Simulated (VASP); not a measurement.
## FeP: pressure against volume scale, fitted and tested on a withheld row

System: FeP, 4 Fe and 4 P in the cell, space group Pnma. From the study “A VASP study of FeP (r2SCAN): structure first, properties next”.

Method: r2SCAN, spin-polarised from a ferromagnetic start; plane waves and PAW (Fe, P) (VASP 6.6.1). Settings shared by all rows: PAW datasets (Fe, P), PAW release PBE 64, 4×6×4 k-mesh, ENCUT 400 eV, ISMEAR 0, SIGMA 0.05 eV, starting moments 0.545 0.545 0.545 0.545 -0.023 -0.023 -0.023 -0.023 μB. The run is spin-polarised, with a total moment of 1.93 μB a cell. The k-sampling is coarse for a metal, so the Fermi level, moments, pressures and the shape of the cell carry errors. Only the typed magnetic starts were tried, so the magnetic ground state may differ and with it the other results. Only ferromagnetic starts were used, while the crystal orders antiferromagnetically, so what depends on the order belongs to another state. No search among competing phases was made, and a listed structure need not be the one stable at ambient conditions. All values are for a static lattice at zero temperature.

Results; the value marked ? is withheld:

```
volume scale  pressure (GPa)
        0.94           16.89
        0.96           10.60
        0.98            4.97
           1           -0.06
        1.02           -4.50
        1.04           -8.46
        1.06               ?
```

What pressure should the row at volume scale = 1.06 hold? Fit a suitable law to the other rows.

**Law.** The bulk modulus is B = −dP/d ln V, and it changes with volume, so the pressure is fitted as a parabola in u = ln(V/1). In symbols, P = c0 + c1 u + c2 u², with pressure in GPa.

**Fit.** Least squares on 6 rows gives c0 = -0.057692, c1 = -237.147 and c2 = 592.066.

```
volume scale          u  computed     fit  computed − fit
        0.94  -0.061875     16.89  16.883           0.007
        0.96  -0.040822     10.60  10.610          -0.010
        0.98  -0.020203      4.97   4.975          -0.005
           1          0     -0.06  -0.058          -0.002
        1.02   0.019803     -4.50  -4.522           0.022
        1.04   0.039221     -8.46  -8.448          -0.012
```

At V = 1, where u = 0, the slope gives B = −dP/d ln V = 237 GPa. The fit crosses zero pressure at u = -2.4e-4, V = 0.9998.

Shape and fractional positions are held, so this modulus can lie above that of a cell free to relax.

**Prediction.** At volume scale = 1.06, u = 0.058269, so the law predicts -11.866 GPa. The computed value is -11.92 GPa, 0.054 below the prediction (0.5 % of it). The row lies beyond the fitted rows, so this is an extrapolation. The miss is 4.7 times the rms residual of the fit, 0.011.

Measured cost of this study's runs, whether or not they are used above (VASP, SCF, r2SCAN, spin-polarised, FeP, 8 atoms, k-mesh 4×6×4, cutoff 400 eV): 7 runs, 61 to 70 s each, on 4 MPI ranks of Intel Xeon 6975P-C (Granite Rapids), shared host.

[Lines on the potential files, build, host, timing and source positions are cut from VASP's logs without a mark.]

[Logs are printed without paths, hosts, clocks, repeated set-up lines and the standing remarks that a program may print on its own settings, such as how far it seeks lower states.]

[Hosts, paths, dates, database ids (printed as entryN), source tags and the programs' standing remarks are cut or masked in the printed files.]

[A measured line is paired with the nearest computed mode of its activity, which favours agreement.]

[In band tables of VASP the shares of atoms and orbitals are scaled to a sum of 1 inside the atoms' spheres.]
